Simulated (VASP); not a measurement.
**MgO in VASP 6.6.1, single-point calculation**

INCAR

```
IBRION = -1
EDIFF = 1E-7
NBANDS = 16
LCHARG = .FALSE.
ISIF = 2
ENCUT = 520
ISMEAR = -1
SIGMA = 0.02
LREAL = .FALSE.
LASPH = .TRUE.
NSW = 0
NELM = 68
PREC = Accurate
METAGGA = M06L
LWAVE = .FALSE.
```

KPOINTS

```
KPOINTS created by Atomic Simulation Environment
0
Gamma
12 12 6
0 0 0
```

POSCAR

```
Mg O
 1.0000000000000000
     3.4840796174923616    0.0000000000000000    0.0000000000000000
    -1.7420398087461808    3.0173014575559547    0.0000000000000000
     0.0000000000000000    0.0000000000000000    4.1853171403049192
 Mg  O
   2   2
Cartesian
  1.7420398087461813  1.0057671525186518  3.1389878552286898
  0.0000000000000001  2.0115343050373036  1.0463292850762296
  1.7420398087461813  1.0057671525186518  1.0463292850762296
  0.0000000000000001  2.0115343050373036  3.1389878552286898
```

The recommended PBE PAW datasets give the neutral cell 16 valence electrons.

Command

```
mpirun -np 1 vasp_std
```

OSZICAR

```
N       E                     dE             d eps       ncg     rms          rms(c)
DAV:   1    -0.114430446253E+09   -0.11443E+09   -0.90899E+08  3488   0.721E+06
DAV:   2    -0.153863069714E+09   -0.39433E+08   -0.37531E+08  2560   0.365E+07
DAV:   3    -0.161639567476E+09   -0.77765E+07   -0.63811E+07  4864   0.119E+07
DAV:   4    -0.162230808647E+09   -0.59124E+06   -0.52303E+06  4384   0.375E+06
DAV:   5    -0.162255749399E+09   -0.24941E+05   -0.24121E+05  4072   0.811E+05    0.102E+02
DAV:   6     0.440922327843E+03    0.16226E+09   -0.52830E+04  4584   0.948E+02    0.105E+02
DAV:   7    -0.118117817586E+03   -0.55904E+03   -0.83788E+03  3432   0.640E+02    0.363E+01
DAV:   8    -0.800946727589E+00    0.11732E+03   -0.32513E+03  2440   0.643E+02    0.268E+01
DAV:   9    -0.465823075520E+02   -0.45781E+02   -0.24342E+02  3448   0.116E+02    0.212E+01
DAV:  10    -0.197118293653E+04   -0.19246E+04   -0.18869E+04  4864   0.818E+01    0.978E+01
...
DAV:  60    -0.301778070942E+02    0.12426E+01   -0.54305E-01  2432   0.119E+01    0.106E+01
DAV:  61    -0.342732343263E+02   -0.40954E+01   -0.72846E+00  2432   0.299E+01    0.816E+00
DAV:  62    -0.331129955561E+02    0.11602E+01   -0.45351E-01  2456   0.803E+00    0.737E+00
DAV:  63    -0.330642178414E+02    0.48778E-01   -0.14443E-01  2464   0.447E+00    0.766E+00
DAV:  64    -0.330649568307E+02   -0.73899E-03   -0.25544E-02  2464   0.157E+00    0.784E+00
DAV:  65    -0.332318676001E+02   -0.16691E+00   -0.12476E-01  2432   0.371E+00    0.753E+00
DAV:  66    -0.324766615828E+02    0.75521E+00   -0.25602E+00  2432   0.169E+01    0.115E+01
DAV:  67    -0.308786945238E+02    0.15980E+01   -0.77754E-01  2472   0.915E+00    0.129E+01
DAV:  68    -0.280453632076E+02    0.28333E+01   -0.31224E+00  2432   0.212E+01
   1 F= -.28045363E+02 E0= -.28045363E+02  d E =-.441210E-11
```

Standard output (part)

```
POSCAR found type information on POSCAR MgO
 POSCAR found :  2 types and       4 ions
 LDA part: xc-table for (None), standard interpolation
 POSCAR, INCAR and KPOINTS ok, starting setup
 WAVECAR not read
 entering main loop
|     The electronic self-consistency was not achieved in the given           |
|     number of steps (NELM). The forces and other quantities evaluated       |
|     might not be reliable so examine the results carefully. If you find     |
|     spurious results, we suggest increasing NELM, if you were close to      |
|     convergence or switching to a different ALGO or adjusting the           |
|     density mixing parameters otherwise.                                    |
```

It didn't converge.

The run took about 11 min on one core of a shared host (Intel Xeon Platinum 8488C) and held 0.21 GiB at most.
